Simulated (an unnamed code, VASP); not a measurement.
# AgBr in two plane-wave programs

Aim: how closely do two programs agree when they are given the same cell, functional and k mesh? The cell is a member of a volume series, scaled by 1.02 from a relaxed one, so a pressure remains.

Calculated with the unnamed code; plane waves, with VASP 6.6.1 beside it; single point at PBEsol.

**1. The starting structure**

Symmetry: Fm-3m, No. 225, cubic system. The conventional cell has a = 5.704 Å, b = 5.704 Å, c = 5.704 Å, α = 90.00°, β = 90.00°, γ = 90.00°. Nearest to Ag lie 6 Br at 2.85 Å. Nearest to Br lie 6 Ag at 2.85 Å. Farther neighbours and most contacts between anions are not listed.

Coordinates:

```xyz
2
Lattice="0.0000 2.8518 2.8518 2.8518 0.0000 2.8518 2.8518 2.8518 0.0000" Properties=species:S:1:pos:R:3 pbc="T T T"
Ag    0.0000    0.0000    0.0000
Br    2.8518    2.8518    2.8518
```

**2. VASP: single point, PBEsol, volume scaled by 1.02**

A single point gives forces, pressure and levels at one fixed geometry, so differences don't come from the geometry; what else differs is listed under the comparison.

Lines of VASP's logs that name or quote its potential files are left out.

The input asks for a relaxation, which ended at its first step since no free force or stress exceeded the threshold; so it serves as a single point.

File INCAR:

```
SYSTEM = AgBr
PREC = Accurate
ENCUT = 400
EDIFF = 1E-08
NELM = 100
ISMEAR = 0
SIGMA = 0.05
LREAL = .FALSE.
ALGO = Normal
GGA = PS
NBANDS = 15
LASPH = .TRUE.
LORBIT = 11
LWAVE = .FALSE.
LCHARG = .FALSE.
KPAR = 12
IBRION = 2
NSW = 30
ISIF = 4
EDIFFG = -0.002
```

File POSCAR:

```
AgBr
1.0
    0.0000000000      2.8518045418      2.8518045418
    2.8518045418      0.0000000000      2.8518045418
    2.8518045418      2.8518045418      0.0000000000
Ag Br
1 1
Direct
    0.0000000000      0.0000000000      0.0000000000
    0.5000000000      0.5000000000      0.5000000000
```

File KPOINTS:

```
Automatic mesh
0
Gamma
10 10 10
0 0 0
```

PAW data sets: Ag and Br (PBE family, release 64).

Launch:

```
> mpirun -np 12 vasp_std
```

Numbers of over 12 decimals in the logs are rounded to 6 here.

Output:

```text
[banner, memory and clock lines left out]
running   12 mpi-ranks, on    1 nodes
 distrk:  each k-point on    1 cores,   12 groups
 distr:  one band on    1 cores,    1 groups

 POSCAR found type information on POSCAR AgBr
 POSCAR found :  2 types and       2 ions
|                                                                             |
|           W    W    AA    RRRRR   N    N  II  N    N   GGGG   !!!           |
|           W    W   A  A   R    R  NN   N  II  NN   N  G    G  !!!           |
|           W    W  A    A  R    R  N N  N  II  N N  N  G       !!!           |
|           W WW W  AAAAAA  RRRRR   N  N N  II  N  N N  G  GGG   !            |
|           WW  WW  A    A  R   R   N   NN  II  N   NN  G    G                |
|           W    W  A    A  R    R  N    N  II  N    N   GGGG   !!!           |
|                                                                             |
|     For optimal performance we recommend to set                             |
|       NCORE = 2 up to number-of-cores-per-socket                            |
|     NCORE specifies how many cores store one orbital (NPAR=cpu/NCORE).      |
|     This setting can greatly improve the performance of VASP for DFT.       |
|     The default, NCORE=1 might be grossly inefficient on modern             |
|     multi-core architectures or massively parallel machines. Do your        |
|     Unfortunately you need to use the default for GW and RPA                |
|     calculations (for HF NCORE is supported but not extensively tested      |
|     yet).                                                                   |
|                                                                             |

|                                                                             |
|               ----> ADVICE to this user running VASP <----                  |
|                                                                             |
|     You enforced a specific xc type in the INCAR file but a different       |
|     [... a line on the potential file left out ...]
|     I HOPE YOU KNOW WHAT YOU ARE DOING!                                     |
|                                                                             |

 LDA part: xc-table for (Slater+PW92), standard interpolation
 POSCAR, INCAR and KPOINTS ok, starting setup
 FFT: planning ... GRIDC
 FFT: planning ... GRID_SOFT
 FFT: planning ... GRID
 WAVECAR not read
 entering main loop
       N       E                     dE             d eps       ncg     rms          rms(c)
DAV:   1     0.785919355515E+02    0.78592E+02   -0.73947E+03  1514   0.861E+02
DAV:   2    -0.331389307940E+01   -0.81906E+02   -0.77138E+02  1718   0.197E+02
DAV:   3    -0.581352901980E+01   -0.24996E+01   -0.24946E+01  1669   0.363E+01
DAV:   4    -0.582519392486E+01   -0.11665E-01   -0.11664E-01  1809   0.272E+00
DAV:   5    -0.582530129673E+01   -0.10737E-03   -0.10737E-03  1711   0.252E-01    0.668E+00
DAV:   6    -0.569979136626E+01    0.12551E+00   -0.28395E-01  1641   0.754E+00    0.432E+00
DAV:   7    -0.569686458685E+01    0.29268E-02   -0.50406E-02  1571   0.154E+00    0.180E+00
DAV:   8    -0.569611349769E+01    0.75109E-03   -0.31888E-03  1725   0.600E-01    0.269E-01
DAV:   9    -0.569606305858E+01    0.50439E-04   -0.38224E-04  1802   0.244E-01    0.398E-02
DAV:  10    -0.569606880068E+01   -0.57421E-05   -0.20835E-05  1711   0.639E-02    0.183E-02
DAV:  11    -0.569607194200E+01   -0.31413E-05   -0.62830E-06  1704   0.205E-02    0.608E-03
DAV:  12    -0.569607161734E+01    0.32466E-06   -0.58985E-07  1711   0.759E-03    0.225E-03
DAV:  13    -0.569607161478E+01    0.25609E-08   -0.19866E-07  1788   0.305E-03    0.654E-04
DAV:  14    -0.569607160938E+01    0.54017E-08   -0.29324E-09  1048   0.378E-04
   1 F= -.56960716E+01 E0= -.56960716E+01  d E =-.569607E+01
 curvature:   0.00 expect dE= 0.000E+00 dE for cont linesearch  0.000E+00
 trial: gam= 0.00000 g(F)=  0.128E-59 g(S)=  0.196E-33 ort = 0.000E+00 (trialstep = 0.100E+01)
 search vector abs. value=  0.100E-09
 reached required accuracy - stopping structural energy minimisation
```

OUTCAR, selected parts (step 2):

```text
ion  position               nearest neighbor table
   1  0.000  0.000  0.000-   2 2.85   2 2.85   2 2.85   2 2.85   2 2.85   2 2.85
   2  0.500  0.500  0.500-   1 2.85   1 2.85   1 2.85   1 2.85   1 2.85   1 2.85

  LATTYP: Found a face centered cubic cell.
 ALAT       =     5.7036090836

 Subroutine GETGRP returns: Found 48 space group operations
 (whereof 48 operations were pure point group operations)

The static configuration has the point symmetry O_h .

 Found     47 irreducible k-points:

   k-points           NKPTS =     47   k-points in BZ     NKDIM =     47   number of bands    NBANDS=     15

   dimension x,y,z NGX =    28 NGY =   28 NGZ =   28
   dimension x,y,z NGXF=    56 NGYF=   56 NGZF=   56

   ENCUT  =  400.0 eV  29.40 Ry    5.42 a.u.   6.58  6.58  6.58*2*pi/ulx,y,z

   NELECT =      18.0000    total number of electrons

 k-points in reciprocal lattice and weights: Automatic mesh
   0.00000000  0.00000000  0.00000000       0.001
   0.10000000  0.00000000  0.00000000       0.008
   0.20000000  0.00000000  0.00000000       0.008
   0.30000000  0.00000000  0.00000000       0.008
   0.40000000  0.00000000  0.00000000       0.008
   0.50000000  0.00000000  0.00000000       0.004
   0.10000000  0.10000000  0.00000000       0.006
   0.20000000  0.10000000  0.00000000       0.024
   0.30000000  0.10000000  0.00000000       0.024
[...]
-0.30000000  0.40000000  0.20000000       0.024
  -0.30000000  0.50000000  0.20000000       0.012

 average (electrostatic) potential at core
       1 -73.5115       2 -61.8893

 E-fermi :   4.0063

 k-point     1 :       0.0000    0.0000    0.0000
  band No.  band energies     occupation
    ...
      5       0.8307      2.00000
      6       0.8307      2.00000
      7       1.7194      2.00000
      8       1.7194      2.00000
      9       1.7194      2.00000
     10       4.2378      0.00000
     11      13.5441      0.00000
     12      13.5441      0.00000
     13      13.5441      0.00000
     14      14.5835      0.00000
    ...

 k-point     2 :       0.1000    0.0000    0.0000
  band No.  band energies     occupation
    ...
      5       0.8606      2.00000
      6       0.8606      2.00000
      7       1.4187      2.00000
      8       2.0669      2.00000
      9       2.0669      2.00000
     10       4.8567      0.00000
     11      12.4895      0.00000
     12      13.3511      0.00000
     13      13.3511      0.00000
     14      14.7016      0.00000
    ...

 k-point     3 :       0.2000    0.0000    0.0000
  band No.  band energies     occupation
    ...
      5       0.9408      2.00000
      6       0.9408      2.00000
      7       1.3058      2.00000
      8       2.6476      2.00000
      9       2.6476      2.00000
     10       5.9799      0.00000
     11      11.2366      0.00000
     12      12.3954      0.00000
     13      12.3954      0.00000
     14      14.7313      0.00000
    ...

  Total       -0.2888692     -0.2888692     -0.2888692      0.0000000      0.0000000     -0.0000000
  in kB       -9.9775183     -9.9775183     -9.9775183      0.0000000      0.0000000     -0.0000000
  external PRESSURE =      -9.9775183 kB  Pullay stress =       0.0000000 kB

  energy-cutoff  :      400.00
  volume of cell :       46.39
      direct lattice vectors                 reciprocal lattice vectors
     0.000000000  2.851804542  2.851804542    -0.175327584  0.175327584  0.175327584
     2.851804542  0.000000000  2.851804542     0.175327584 -0.175327584  0.175327584
     2.851804542  2.851804542  0.000000000     0.175327584  0.175327584 -0.175327584

 POSITION                                       TOTAL-FORCE (eV/Angst)
 -----------------------------------------------------------------------------------
      0.00000      0.00000      0.00000         0.000000      0.000000      0.000000
      2.85180      2.85180      2.85180        -0.000000     -0.000000     -0.000000
 -----------------------------------------------------------------------------------
    total drift:                                0.000000      0.000000      0.000000

  FREE ENERGIE OF THE ION-ELECTRON SYSTEM (eV)
  ---------------------------------------------------
  free  energy   TOTEN  =        -5.6960716094 eV

  energy  without entropy=       -5.6960716094  energy(sigma->0) =       -5.69607161

 reached required accuracy - stopping structural energy minimisation

 total charge
# of ion       s       p       d       tot
------------------------------------------
    1        0.235   0.163   9.338   9.737
    2        1.609   3.168   0.030   4.808
--------------------------------------------------
tot          1.845   3.331   9.368  14.544

[... 3 further parts left out ...]
```

CONTCAR:

```
AgBr
   1.00000000000000
     0.0000000000000000    2.8518045418000000    2.8518045418000000
     2.8518045418000000    0.0000000000000000    2.8518045418000000
     2.8518045418000000    2.8518045418000000    0.0000000000000000
  Ag              Br
     1     1
Direct
     0.0000000000000000    0.0000000000000000    0.0000000000000000
     0.5000000000000000    0.5000000000000000    0.5000000000000000
```

**3. The unnamed code: single point, PBEsol, volume scaled by 1.02**

The unnamed code runs on its default PAW (the set named soft_2) files.

The same cell, functional, mesh and smearing now go to the unnamed code, which takes its cutoff from its data sets.

File input.yaml:

```yaml
crystal:
  lattice:
    - [0.0, 2.85180454, 2.85180454]
    - [2.85180454, 0.0, 2.85180454]
    - [2.85180454, 2.85180454, 0.0]
  atoms:
    - { symbol: Ag, position: [0.0, 0.0, 0.0] }
    - { symbol: Br, position: [0.5, 0.5, 0.5] }
hamiltonian:
  xc: pbesol
  pseudopotentials: { kind: paw }
kpoints:
  mp_grid: { grid: [10, 10, 10] }
scf:
  occupations: { method: gaussian, width: 0.05 }
  n_extra_bands: 4
output:
  forces: true
  stress: true
  eigenvalues: true
```

Launch:

```
> dft run input.yaml --threads 2 --pin off --max-ram 4608MiB --backend cpu --events-out ev --progress --plain --runs-dir out
```

Output:

```text
scf.n_extra_bands = 4 over 13 filled bands (N_el = 26.0): the run solves 17 bands
Engine: dft, aarch64-unknown-linux-gnu
Pseudopotentials: kind: paw
Pseudopotential: Ag, paw, valence charge 19, recommended cutoff 420 eV (normal), Ag.paw
Pseudopotential: Br, paw, valence charge 7, recommended cutoff 420 eV (normal), Br.paw
Functional definition: PBEsol
  exchange = pbesol_x
  correlation = pbesol_c
Crystal: 2 atoms, lattice volume = 46.386 Å³
Basis set: ecut = 420 eV, 893 PW (Γ), exchange–correlation on 54×54×54 points (8 copies of the dense FFT grid, shifted against one another)
Bands: 17, of which v1, the nominal top of the filled ones, is band 13 counted from 1 (12 counted from 0)
Symmetry: 48 space group operations
Space group: Fm-3m (ITA 225), of the structure as read, at distance tolerance 3.6e-5 Å
k-points: 47 of 1000
Non-local potential: Ag, projectors of the file, l = 0: 3, l = 1: 2, l = 2: 2, l = 3: 1
Non-local potential: Br, projectors of the file, l = 0: 2, l = 1: 2, l = 2: 2
PAW form: soft (Blöchl's): semilocal exchange-correlation on the pseudo side does not see the compensation charge
PAW frozen core: Ag, regenerated for the run's functional, and the local potential with it (the file was generated under x = pbe(κ = 0.804, μ = 0.219515), c = pbe(β = 0.066725))
PAW frozen core: Br, regenerated for the run's functional, and the local potential with it (the file was generated under x = pbe(κ = 0.804, μ = 0.219515), c = pbe(β = 0.066725))
PAW one-centre angular grid: Ag, 590 points (default); XC on 64 Gauss nodes
PAW one-centre angular grid: Br, 110 points (default); XC on 64 Gauss nodes
Initial density: superposition of atomic densities (neutral atoms: chi_scale 0, normalization atom), corrected by the library's trained network
Initial wavefunctions: pseudopotential atomic-orbital guess
Functional: x = pbesol(κ = 0.804, μ = 0.123457), c = pbesol(β = 0.046)
SCF iter   1: F=—  HF=-10259.253037 eV  |F-HF|=—  |Δ(HF+E_count)|=         —  Δρ=5.98e-3  dr2=1.66e-2  ethr=1.77e-3  ⟨swp⟩=5.2  Hψ=3859  notcnv=0
preconditioner: auto → none  [insulator: Δε(μ)=0.430 eV  Ē_g=10.537 eV  σ=0.050 eV  W_gap=1.00  n_scr=14 (ndim 8)  ℏωp=23.1 eV  f_vac=0.019  D(μ)=0.00/eV (n_scr^D=0)  ε∞_Penn≈5.8]
SCF iter   2: F=—  HF=-10259.250014 eV  |F-HF|=—  |Δ(HF+E_count)|=   3.02e-3  Δρ=2.38e-3  dr2=1.83e-3  ethr=6.39e-5  ⟨swp⟩=2.8  Hψ=1905  notcnv=0
SCF iter   3: F=—  HF=-10259.249559 eV  |F-HF|=—  |Δ(HF+E_count)|=   4.55e-4  Δρ=8.28e-4  dr2=2.27e-4  ethr=7.02e-6  ⟨swp⟩=2.3  Hψ=1339  notcnv=0
SCF iter   4: F=—  HF=-10259.249524 eV  |F-HF|=—  |Δ(HF+E_count)|=   3.54e-5  Δρ=3.34e-4  dr2=2.68e-5  ethr=8.73e-7  ⟨swp⟩=2.3  Hψ=1088  notcnv=0
SCF iter   5: F=—  HF=-10259.249542 eV  |F-HF|=—  |Δ(HF+E_count)|=   1.85e-5  Δρ=3.78e-5  dr2=3.35e-7  ethr=1.03e-7  ⟨swp⟩=1.8  Hψ=1013  notcnv=0
SCF iter   6: F=-10259.249542 eV  HF=-10259.249542 eV  |F-HF|=1.37e-9  |Δ(HF+E_count)|=   1.41e-7  Δρ=3.28e-6  dr2=4.56e-9  ethr=3.85e-10  ⟨swp⟩=6.0  Hψ=3792  notcnv=0
SCF 1 converged in 6 iterations: F = -10259.249542 eV  dr2 = 4.56e-9
  greatest PAW one-centre occupation: 1.001 electrons in one spin orbital (limit 2), on the Ag atom at site 0 (counted from 0), in its partial waves of l = 0
SCF converged after 6 iterations
Free energy (F): -10259.249542 eV
Harris-Foulkes:  -10259.249542 eV  (|F-HF|=1.37e-9)
Internal energy: -10259.249542 eV  (E = F + TS)
E sigma→0 (E₀):  -10259.249542 eV
Fermi energy:    8.664817 eV
--- Per-component energies (eV) ---
  E_band       = -358.624748
  E_kinetic    = 661.186246
  E_local      = -3296.537842  (includes V_loc(G=0)·N_el)
  E_nonlocal   = 156.723325
  E_hartree    = 1441.755390
  E_xc         = -443.102165
  E_vxc        = -335.489411  (∫ρ·V_xc dr)
  E_paw        = -6040.865239  (= ΣΔE_a)
  E_vpaw       = -428.022640  (= ΣTr[D̂ρ^β])
  E_aug_tail   = 0.000300  (compensation charges beyond the density's cutoff)
  E_ewald      = -2738.824567
  E_core_change = 0.415009  (= ΣΔE_core)
  E_smearing   = -0.000000  (= −TS)
  E_closure    = 0.000000  (closes the sum)
  Σ components = -10259.249542   (vs F -10259.249542, Δ=0.00e0)
--- Forces (eV/Å), atoms counted from 1 ---
  atom   1  Ag    -0.00000000     0.00000000    -0.00000000
  atom   2  Br     0.00000000    -0.00000000    -0.00000000
  max |Σ_I F_I| component: 6.57e-31 eV/Å
--- Stress (GPa, compression-positive) ---
       -0.780726      -0.000000      -0.000000
       -0.000000      -0.780726       0.000000
        0.000000       0.000000      -0.780726
  P = ⅓ Tr σ = -0.7807 GPa (-7.807 kbar)
--- Band table (eV; the first three rows and the last of 47) ---
  k-point 0: bands = [... 9 lower, 5.5050, 6.3898, 6.3898, 6.3898, 8.9096, 18.2264, 18.2264, 18.2264]
  k-point 1: bands = [... 9 lower, 5.5349, 6.0906, 6.7379, 6.7379, 9.5281, 17.1667, 18.0326, 18.0326]
  k-point 2: bands = [... 9 lower, 5.6149, 5.9792, 7.3187, 7.3187, 10.6511, 15.9120, 17.0757, 17.0757]
  k-point 46: bands = [... 9 lower, 5.9584, 5.9916, 6.0395, 6.7525, 11.7817, 15.6494, 15.8757, 16.2995]
```

It took 2 s on 2 threads of Arm Neoverse N1, shared host; peak memory 0.3 GiB; 3.6 s of CPU time.

Reading the cycles: dr2 is the Hartree energy of the density residual (eV), the measure of convergence; HF is the Harris–Foulkes estimate of the energy, which meets the free energy F at convergence.

The run ends at a pressure of -0.78 GPa.

**4. Side by side**

Known differences besides the potentials themselves: the data sets hold 26 valence electrons in the unnamed code (default PAW (the set named soft_2) files) and 18 in VASP; the cutoff is 420 eV in the unnamed code and 400 eV in VASP; the unnamed code makes its cores anew for this functional, VASP keeps those of its PBE data sets. Total energies have different zeros and are not compared.

Compared:

| quantity | unnamed code | VASP | difference |
| --- | --- | --- | --- |
| pressure (GPa) | -0.78 | -1.00 | +0.22 |
| gap on the k mesh (eV) | 0.500 | 0.499 | +0.001 |

A gap on the mesh is an upper bound, since the band edges may lie between its points.

**5. The unnamed code: single point, PBEsol, volume scaled by 1.04**

A single point gives forces, pressure and levels at one fixed geometry, so differences don't come from the geometry; what else differs is listed under the comparison. The cell compared in this pair holds 47.30 Å³, against 46.39 Å³ for the pair before.

The cell is a member of a volume series, scaled by 1.04 from a relaxed one, so a pressure remains.

input.yaml, the sections that differ from step 3:

```yaml
crystal:
  lattice:
    - [0.0, 2.87032327, 2.87032327]
    - [2.87032327, 0.0, 2.87032327]
    - [2.87032327, 2.87032327, 0.0]
  atoms:
    - { symbol: Ag, position: [0.0, 0.0, 0.0] }
    - { symbol: Br, position: [0.5, 0.5, 0.5] }
output:
  forces: true
  stress: true
  eigenvalues: true
  write_density: true
  write_potential: true
  elf: true
  volumetric_format: npy
# hamiltonian, kpoints, scf: as in step 3
```

Output:

```text
[...]
Crystal: 2 atoms, lattice volume = 47.296 Å³
Basis set: ecut = 420 eV, 941 PW (Γ), exchange–correlation on 60×60×60 points (8 copies of the dense FFT grid, shifted against one another)
Bands: 17, of which v1, the nominal top of the filled ones, is band 13 counted from 1 (12 counted from 0)
Symmetry: 48 space group operations
[...]
k-points: 47 of 1000
[...]
--- Band table (eV; the first three rows and the last of 47) ---
  k-point 0: bands = [... 9 lower, 5.2609, 6.1297, 6.1297, 6.1297, 8.5822, 17.9000, 17.9000, 17.9000]
  k-point 1: bands = [... 9 lower, 5.2894, 5.8314, 6.4654, 6.4654, 9.1910, 16.8517, 17.7002, 17.7002]
  k-point 2: bands = [... 9 lower, 5.3657, 5.7184, 7.0269, 7.0269, 10.2997, 15.5933, 16.7435, 16.7435]
  k-point 46: bands = [... 9 lower, 5.6863, 5.7332, 5.7753, 6.4799, 11.4377, 15.3302, 15.5253, 15.9484]
[key lines of the parts left out:]
SCF converged after 6 iterations
Free energy (F): -10259.242545 eV
Fermi energy:    8.335658 eV
P = ⅓ Tr σ = -1.6657 GPa (-16.657 kbar)
```

The job ended after 2.7 s (2 threads; peak memory 0.3 GiB; 4.8 s of CPU time).

The run ends at a pressure of -1.67 GPa.

(Part 1 of 2 ends here.)

[Lines on the potential files, build, host, timing and source positions are cut from VASP's logs without a mark.]

[Logs are printed without paths, hosts, clocks, repeated set-up lines and the standing remarks that a program may print on its own settings, such as how far it seeks lower states.]

[Hosts, paths, dates, database ids (printed as entryN), source tags and the programs' standing remarks are cut or masked in the printed files.]
